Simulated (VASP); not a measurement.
Here is a VASP 6.6.1 calculation.

INCAR

```
  PREC = Accurate
  ENCUT = 900
  EDIFF = 1E-8
  ISMEAR = 0
  SIGMA = 0.02
  LREAL = False
  LASPH = True
  NELM = 100
  ALGO = Normal
  ISIF = 2
  LWAVE = False
  LCHARG = False
  ISPIN = 2
  MAGMOM = 7 0
  LORBIT = 11
  LMAXMIX = 6
  GGA = PE
  ADDGRID = False
```

File KPOINTS:

```
regular mesh
0
Gamma
  13 13 13
```

Contents of POSCAR:

```
EuN
1.0
    0.0000000000      2.5070000000      2.5070000000
    2.5070000000      0.0000000000      2.5070000000
    2.5070000000      2.5070000000      0.0000000000
Eu N
1 1
Direct
    0.0000000000      0.0000000000      0.0000000000
    0.5000000000      0.5000000000      0.5000000000
```

Potentials or basis: VASP PAW PBE potentials, release 64 (Eu_2, N), 4f in core.

Command:

```console
$ cat potpaw_PBE.64/Eu_2/POTCAR potpaw_PBE.64/N/POTCAR > POTCAR
$ mpirun -np 1 vasp_std > vasp.out
```

(1) Estimate the pressure.

(2) Estimate the site moments.

(3) Predict the net moment.

Results:

(1) 5.4 GPa.

(2) Eu +0.26; N +0.61 μB.

(3) 1.00 μB per cell.

Caveat: a cell with one magnetic atom can't hold antiferromagnetic order, which such compounds often take.

Timing: the PBE single point behind this (2 atoms in its input) took 1.8 min (wall time) on one MPI rank of Intel Xeon Platinum 8488C (Sapphire Rapids). The host was shared with other jobs.
